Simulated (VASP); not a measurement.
# GaMo59S119 (a cell with a defect) in VASP: a series of runs

Runs on GaMo59S119 (a cell with a defect). Level: PBE. Tasks: single point.

All numbers are computed with VASP 6.6.1; they aren't measurements. Logs are shortened: lines on timing, memory, paths and dates and some standing lists are left out, and cuts for length are marked.

## 1. The cell of the first run

The cell holds a defect, 179 atoms: a = 15.612 Å, b = 16.224 Å, c = 12.083 Å, α = 90.00°, β = 90.00°, γ = 90.00°.

## 2. Single point, PBE

Contents of INCAR:

```
ALGO = Normal
EDIFF = 1E-6
ENCUT = 400
GGA = PE
GGA_COMPAT = F
ISIF = 2
ISMEAR = 0
LASPH = T
LCHARG = F
LREAL = Auto
LUSENCCL = F
LWAVE = F
NBANDS = 872
NELECT = 1554.0
NELM = 120
PREC = Accurate
SIGMA = 0.01
```

Contents of KPOINTS:

```
k-points
0
Gamma
  1 1 1
```

Contents of POSCAR:

```
GaMo59S119
1.0
   15.6116446600      0.0000001400      0.0000000000
   -0.0000001500     16.2240970400      0.0000000000
    0.0000000000      0.0000000000     12.0827026900
Mo S Ga
59 119 1
Direct
   -0.0005495694      0.2222468201      0.2514883150
    0.0996831649      0.0556606799      0.2513307424
   -0.0004081957      0.1112372661      0.7505916445
    0.0995750665      0.2778431887      0.7504588685
    0.0001678474      0.5563652202      0.2518221038
    0.0992126341      0.3892596617      0.2517019290
[... 171 lines left out ...]
    0.9003792692      0.9450950931      0.1206503052
    0.6223071032      0.5432527875      0.2371366431
```

Potentials or basis: VASP PAW PBE potentials, release 64 (Mo_sv, S, Ga_d).

Started as:

```sh
$ cat potpaw_PBE.64/Mo_sv/POTCAR potpaw_PBE.64/S/POTCAR potpaw_PBE.64/Ga_d/POTCAR > POTCAR
$ mpirun -np 1 vasp_gam > vasp.out
```

OUTCAR:

```text
EDIFF = 1E-6
   ENCUT = 400
   GGA = PE
   ISIF = 2
   ISMEAR = 0
   LASPH = T
   LREAL = Auto
   NELECT = 1554.0
   NELM = 120
   PREC = Accurate

 ion  position               nearest neighbor table
   1  0.999  0.222  0.251-  66 2.39  67 2.39  62 2.39 162 2.39  63 2.39 158 2.39  49 3.12  13 3.12
                            53 3.12   2 3.12   6 3.13  48 3.13
   2  0.100  0.056  0.251-  90 2.39  86 2.39  83 2.39  79 2.39  66 2.39  62 2.39   9 3.12  14 3.12
                            13 3.12  49 3.12   1 3.12  21 3.13
   3  1.000  0.111  0.751-  61 2.39 156 2.39 160 2.39  60 2.39  65 2.39  64 2.39   4 3.12  15 3.12
                            50 3.12  51 3.12  59 3.12  12 3.12
   4  0.100  0.278  0.750-  60 2.39  84 2.39  88 2.39  64 2.39  73 2.39  69 2.39   3 3.12   7 3.12
                            51 3.12  19 3.12  16 3.12  15 3.12
   5  0.000  0.556  0.252-  75 2.39 170 2.39  71 2.39 166 2.39  70 2.40  74 2.40  52 3.07  10 3.11
                            57 3.12  17 3.12   6 3.12  53 3.14
   6  0.099  0.389  0.252-  98 2.39  74 2.39  70 2.39  63 2.39  67 2.39  94 2.39  18 3.11  53 3.12
                             5 3.12   1 3.13  13 3.13  17 3.13
   7  1.000  0.444  0.750-  69 2.39  72 2.39 168 2.39  68 2.39  73 2.39 164 2.39  51 3.12   4 3.12
                            19 3.12  54 3.12   8 3.12  55 3.12
   8  0.100  0.611  0.750-  77 2.39  72 2.39  96 2.39  81 2.39  68 2.39  92 2.39  23 3.12  19 3.12
                             7 3.12  11 3.12  55 3.12  20 3.13
   9  0.000  0.889  0.251-  79 2.39  83 2.39  78 2.39  82 2.39 174 2.39 178 2.39   2 3.12  57 3.12
[... 25 lines left out ...]
  22  0.301  0.722  0.250- 125 2.39  95 2.39 102 2.39 106 2.40 129 2.41  99 2.41  34 3.07  29 3.07
                            33 3.11  17 3.11  10 3.13  21 3.13
  23  0.200  0.778  0.751-  81 2.39 100 2.39 104 2.39  77 2.39 101 2.39 105 2.39   8 3.12  24 3.12
                            20 3.12  35 3.12  12 3.12  11 3.12
  24  0.300  0.944  0.751- 100 2.39 127 2.39  85 2.39 104 2.39  89 2.39 123 2.39  23 3.12  36 3.12
                            12 3.12  27 3.12  15 3.12  35 3.13
  25  0.399  0.221  0.250- 111 2.39 115 2.39 114 2.39 110 2.39  87 2.40  91 2.40  30 3.06  14 3.11
                            26 3.12  13 3.12  37 3.13  18 3.14
  26  0.499  0.055  0.251- 130 2.39 126 2.39 133 2.39 114 2.39 137 2.39 110 2.39  25 3.12  44 3.12
                            37 3.12  14 3.12  33 3.12  38 3.13
  27  0.400  0.111  0.750-  85 2.39 112 2.39 109 2.39 113 2.39 108 2.39  89 2.39  16 3.12  39 3.12
                            36 3.12  15 3.12  28 3.12  24 3.12
  28  0.499  0.278  0.750- 120 2.39 108 2.39 131 2.39 135 2.39 112 2.39 117 2.39  31 3.12  16 3.12
                            39 3.12  42 3.12  40 3.12  27 3.12
  29  0.397  0.556  0.246- 122 2.30  99 2.34  95 2.38 118 2.38 121 2.39  17 3.07  22 3.07  18 3.12
                            34 3.14  30 3.18
  30  0.496  0.385  0.246- 121 2.37 115 2.37 111 2.38 118 2.40 141 2.40 145 2.42  25 3.06  18 3.08
                            37 3.12  29 3.18  41 3.20
  31  0.400  0.445  0.750- 120 2.39 117 2.39  93 2.39  97 2.39 116 2.40 119 2.40  20 3.12  42 3.12
                            32 3.12  28 3.12  19 3.12  16 3.13
  32  0.500  0.611  0.750- 143 2.39 116 2.39 124 2.39 128 2.39 119 2.39 139 2.39  42 3.12  43 3.12
                            20 3.12  35 3.12  31 3.12  46 3.12
  33  0.399  0.888  0.252- 103 2.39 126 2.39 107 2.39 129 2.40 130 2.40 125 2.41  34 3.07  22 3.11
                            21 3.11  26 3.12  14 3.12  44 3.12
  34  0.497  0.724  0.245- 122 2.30 129 2.34 125 2.38 149 2.38 153 2.39  22 3.07  33 3.07  44 3.12
                            29 3.14  45 3.18
  35  0.400  0.778  0.750- 101 2.39 123 2.39 127 2.39 105 2.39 128 2.40 124 2.40  46 3.12  32 3.12
                            20 3.12  23 3.12  36 3.13  24 3.13
  36  0.500  0.945  0.750- 151 2.39 127 2.39 123 2.39 109 2.39 147 2.39 113 2.39  47 3.12  24 3.12
                            27 3.12  39 3.12  46 3.12  35 3.13
  37  0.599  0.221  0.250- 137 2.39 133 2.39 111 2.40 134 2.40 138 2.40 115 2.40  41 3.10  30 3.12
                            26 3.12  38 3.12  48 3.12  25 3.13
  38  0.700  0.055  0.251- 154 2.39 137 2.39 150 2.39 133 2.39 157 2.39 161 2.39  56 3.11  44 3.11
                            48 3.12  37 3.12  49 3.13  26 3.13
  39  0.600  0.111  0.750- 132 2.39 109 2.39 135 2.39 136 2.39 113 2.39 131 2.39  40 3.12  28 3.12
                            27 3.12  50 3.12  36 3.12  47 3.12
  40  0.700  0.278  0.750- 144 2.39 155 2.39 131 2.39 135 2.39 159 2.39 140 2.39  39 3.12  54 3.12
                            50 3.12  42 3.12  28 3.12  51 3.12
  41  0.701  0.386  0.249- 138 2.37 134 2.38 169 2.39 165 2.40 145 2.44 141 2.45 179 2.84  48 3.07
                            37 3.10  53 3.11  30 3.20  52 3.20
  42  0.599  0.445  0.749- 143 2.39 117 2.39 144 2.39 140 2.39 120 2.39 139 2.40  32 3.12  31 3.12
                            43 3.12  28 3.12  40 3.12  54 3.12
  43  0.699  0.611  0.749- 143 2.39 148 2.39 167 2.39 163 2.39 152 2.39 139 2.40  32 3.12  46 3.12
[... 150 lines left out ...]
 177  0.802  0.780  0.118-  45 2.37  56 2.39  57 2.40
 178  0.900  0.945  0.121-  49 2.39  56 2.39   9 2.39
 179  0.622  0.543  0.237- 141 2.34 142 2.34 146 2.35 145 2.35 122 2.40  41 2.84  52 2.84

  LATTYP: Found a simple orthorhombic cell.
 ALAT       =    12.0827026900
 B/A-ratio  =     1.2920656132
[... 49 lines left out ...]
     0.000000000  0.000000000 12.082702690     0.000000000 -0.000000000  0.082762940

  length of vectors
    15.611644660 16.224097040 12.082702690     0.064054750  0.061636712  0.082762940

  position of ions in fractional coordinates (direct lattice)
     0.999450431  0.222246820  0.251488315
     0.099683165  0.055660680  0.251330742
     0.999591804  0.111237266  0.750591644
     0.099575067  0.277843189  0.750458868
     0.000167847  0.556365220  0.251822104
     0.099212634  0.389259662  0.251701929
[... 104 lines left out ...]
     0.498665531  0.277627329  0.379720638
     0.399642142  0.222458504  0.880361218
   k-points           NKPTS =      1   k-points in BZ     NKDIM =      1   number of bands    NBANDS=    872
   number of dos      NEDOS =    301   number of ions     NIONS =    179
   total plane-waves  NPLWV = 933120
   dimension x,y,z NGX =   108 NGY =  108 NGZ =   80
   dimension x,y,z NGXF=   216 NGYF=  216 NGZF=  160
   ions per type =              59 119   1
   NGX,Y,Z   is equivalent  to a cutoff of  11.50, 11.07, 11.01 a.u.
   NGXF,Y,Z  is equivalent  to a cutoff of  23.00, 22.13, 22.01 a.u.
 SYSTEM =  unknown system
   PREC   = accura    normal or accurate (medium, high low for compatibility)
   ISTART =      0    job   : 0-new  1-cont  2-samecut
   ICHARG =      2    charge: 1-file 2-atom 10-const
   ISPIN  =      1    spin polarized calculation?
   LNONCOLLINEAR =      F non collinear calculations
   LSORBIT =      F    spin-orbit coupling
   LASPH  =      T    aspherical Exc in radial PAW
   ENCUT  =  400.0 eV  29.40 Ry    5.42 a.u.  25.46 26.46 19.70*2*pi/ulx,y,z
   NELM   =    120;   NELMIN=  2; NELMDL= -5     # of ELM steps
   EDIFF  = 0.1E-05   stopping-criterion for ELM
   LREAL  =      T    real-space projection
   EDIFFG = 0.1E-04   stopping-criterion for IOM
   NSW    =      0    number of steps for IOM
   IBRION =     -1    ionic relax: 0-MD 1-quasi-New 2-CG
   NFREE  =      0    steps in history (QN), initial steepest desc. (CG)
   ISIF   =      2    stress and relaxation
   ISYM   =      2    0-nonsym 1-usesym 2-fastsym
   POTIM  = 0.5000    time-step for ionic-motion
   TEBEG  =    0.0;   TEEND  =   0.0 temperature during run
   PSTRESS=    0.0 pullay stress
   NELECT =    1554.0000    total number of electrons
   NUPDOWN=      -1.0000    fix difference up-down
   EMIN   =  10.00;   EMAX   =-10.00  energy-range for DOS
   EFERMI =   0.00;   METHOD = LEGACY
   ISMEAR =     0;   SIGMA  =   0.01  broadening in eV -4-tet -1-fermi 0-gaus
   EFERMI_NEDOS =   21; number of points for ismear=-14 and -15
   IALGO  =     38    algorithm
   IMIX   =      4    mixing-type and parameters
     AMIX     =   0.40;   BMIX     =  1.00
     AMIX_MAG =   1.60;   BMIX_MAG =  1.00
  volume/ion in A,a.u.               =      17.10       115.38
  Fermi-wavevector in a.u.,A,eV,Ry     =   1.306073  2.468120 23.209176  1.705826
  Thomas-Fermi vector in A             =   2.436899
   LORBIT       =      0    0 simple, 1 ext, 2 COOP (PROOUT), +10 PAW based schemes
   GGA     = PE    functional components
   LHFCALC =     F    Hartree Fock is set to
   AEXX    =    0.0000 exact exchange contribution
   IVDW    =     0    specifies the selected vdW correction
   LEPSILON=     F    determine dielectric tensor
   LRPA    =     F    only Hartree local field effects (RPA)
 non-spin polarized calculation
 Gauss-broadening in eV      SIGMA  =   0.01
  energy-cutoff  :      400.00
  volume of cell :     3060.37
 maximum number of plane-waves:     27791
 NGX is ok and might be reduce to   108
   NGX = 51   NGY = 53   NGZ = 39

 number of electron    1554.0000400 magnetization

 Free energy of the ion-electron system (eV)
  ---------------------------------------------------
  ext. energy  EPLUGINS =         0.00000000
  ---------------------------------------------------
  free energy    TOTEN  =     -1276.95073767 eV

  energy without entropy =    -1276.95073767  energy(sigma->0) =    -1276.95073767

 E-fermi :   8.1381     XC(G=0): -11.0732

 val. band max:        8.0358158760   @ k =   0.0000   0.0000   0.0000
 cond. band min:       8.3739845972   @ k =   0.0000   0.0000   0.0000
 fundamental gap:      0.3381687211
 Fermi energy:         8.1381071268

 k-point     1 :       0.0000    0.0000    0.0000
  band No.  band energies     occupation
      1     -53.4858      2.00000
      2     -53.4728      2.00000
      3     -53.4717      2.00000
      4     -53.4709      2.00000
      5     -53.4692      2.00000
      6     -53.4590      2.00000
[... 781 lines left out ...]
    788       9.1620      0.00000
    789       9.2072      0.00000
 [bands above 789 left out]

------------------------ aborting loop because EDIFF is reached ----------------------------------------

  FORCE on cell =-STRESS in cart. coord.  units (eV):
  Direction    XX          YY          ZZ          XY          YZ          ZX
  --------------------------------------------------------------------------------------
  -------------------------------------------------------------------------------------
  Total      141.0394128    142.9250365    105.1413693      1.4203206      0.3678738     -0.5883980
  in kB       73.8376373     74.8248082     55.0441195      0.7435731      0.1925911     -0.3080410
  external PRESSURE =      67.9021883 kB  Pullay stress =       0.0000000 kB

 VOLUME and BASIS-vectors are now :
 -----------------------------------------------------------------------------
  energy-cutoff  :      400.00
  volume of cell :     3060.37
      direct lattice vectors                 reciprocal lattice vectors
    15.611644660  0.000000140  0.000000000     0.064054750  0.000000001 -0.000000000
    -0.000000150 16.224097040  0.000000000    -0.000000001  0.061636712  0.000000000
     0.000000000  0.000000000 12.082702690     0.000000000 -0.000000000  0.082762940

 POSITION                                       TOTAL-FORCE (eV/Angst)
 -----------------------------------------------------------------------------------
     15.60306      3.60575      3.03866        -0.000492      0.000845      0.000589
      1.55622      0.90304      3.03675        -0.000164      0.000380      0.001728
     15.60527      1.80472      9.06918         0.000474     -0.000638      0.002446
      1.55453      4.50775      9.06757        -0.000047      0.000055      0.002383
      0.00262      9.02652      3.04269        -0.002923     -0.002756     -0.004089
      1.54887      6.31539      3.04124         0.000864     -0.000050     -0.001123
[... 171 lines left out ...]
     14.05640     15.33331      1.45778        -0.001267     -0.000716      0.012403
      9.71524      8.81379      2.86525         0.007547     -0.008619      0.002494
 -----------------------------------------------------------------------------------
    total drift:                                0.006520     -0.005046     -0.004999

  FREE ENERGIE OF THE ION-ELECTRON SYSTEM (eV)
  ---------------------------------------------------
  free  energy   TOTEN  =     -1276.9507376684 eV

  energy  without entropy=    -1276.9507376684  energy(sigma->0) =    -1276.95073767
```

It took 8.3 min on 1 × NVIDIA H100 80GB with 1 thread of AMD EPYC 7R13 (Zen 3), shared host; peak memory 2.5 GiB.

What came out:

- Free energy: -1276.9507 eV
- Largest force: 0.021 eV/Å

Levels at points of the mesh, in eV from the Fermi level:
```csv
k point,band 773,band 774,band 775,band 776,band 777,band 778,band 779,band 780,band 781,band 782
"(0.00, 0.00, 0.00)",-0.83,-0.51,-0.31,-0.18,-0.10,0.24,0.70,0.76,0.82,0.85
```

Caveat: the k points lie up to 0.52 Å⁻¹ apart; the cell carries a net charge on a neutralising background, which shifts energy and pressure; the cell is charged against a uniform background, so pressure and absolute levels hang on convention.

## 3. Single point, PBE

Edit INCAR of step 2 so:

```diff
@@ -6,3 +6,3 @@
 ISIF = 2
-ISMEAR = 0
+ISMEAR = -1
 LASPH = T
@@ -13,3 +13,3 @@
 NBANDS = 872
-NELECT = 1554.0
+NELECT = 1552.0
 NELM = 120
```

KPOINTS is that of step 2.

Contents of POSCAR:

```
GaMo59S119
1.0
   15.6116446600      0.0000001400      0.0000000000
   -0.0000001500     16.2240970400      0.0000000000
    0.0000000000      0.0000000000     12.0827026900
Mo S Ga
59 119 1
Direct
   -0.0004178174      0.2223596900      0.2513776778
    0.0999613197      0.0557227221      0.2512106208
   -0.0001772712      0.1113282019      0.7500412713
    0.0998027855      0.2779660857      0.7498578000
    0.0005899133      0.5561341199      0.2515609341
    0.0992886677      0.3893277884      0.2517086472
[... 171 lines left out ...]
    0.9007995523      0.9452585034      0.1204309775
    0.6231197094      0.5429522816      0.2372444783
```

Potentials or basis: VASP PAW PBE potentials, release 64 (Mo_sv, S, Ga_d).

Started as:

```sh
$ cat potpaw_PBE.64/Mo_sv/POTCAR potpaw_PBE.64/S/POTCAR potpaw_PBE.64/Ga_d/POTCAR > POTCAR
$ mpirun -np 1 vasp_gam > vasp.out
```

Run time: 8.6 min. Hardware: 1 × NVIDIA H100 80GB with 1 thread of AMD EPYC 7R13 (Zen 3), shared host; peak memory 2.5 GiB.

It converged, with:

| Quantity | Value |
| --- | --- |
| Free energy | -1293.0101 eV |
| Largest force | 0.021 eV/Å |

Levels at points of the mesh, in eV from the Fermi level:
```
           k point  band 774  band 775  band 776  band 777  band 778  band 779
(0.00, 0.00, 0.00)     -0.38     -0.18     -0.06      0.06      0.37      0.83
```

Caveat: the k points lie up to 0.52 Å⁻¹ apart; the cell carries a net charge on a neutralising background, which shifts energy and pressure; the cell is charged against a uniform background, so pressure and absolute levels hang on convention.

(Part 1 of 3 ends here.)
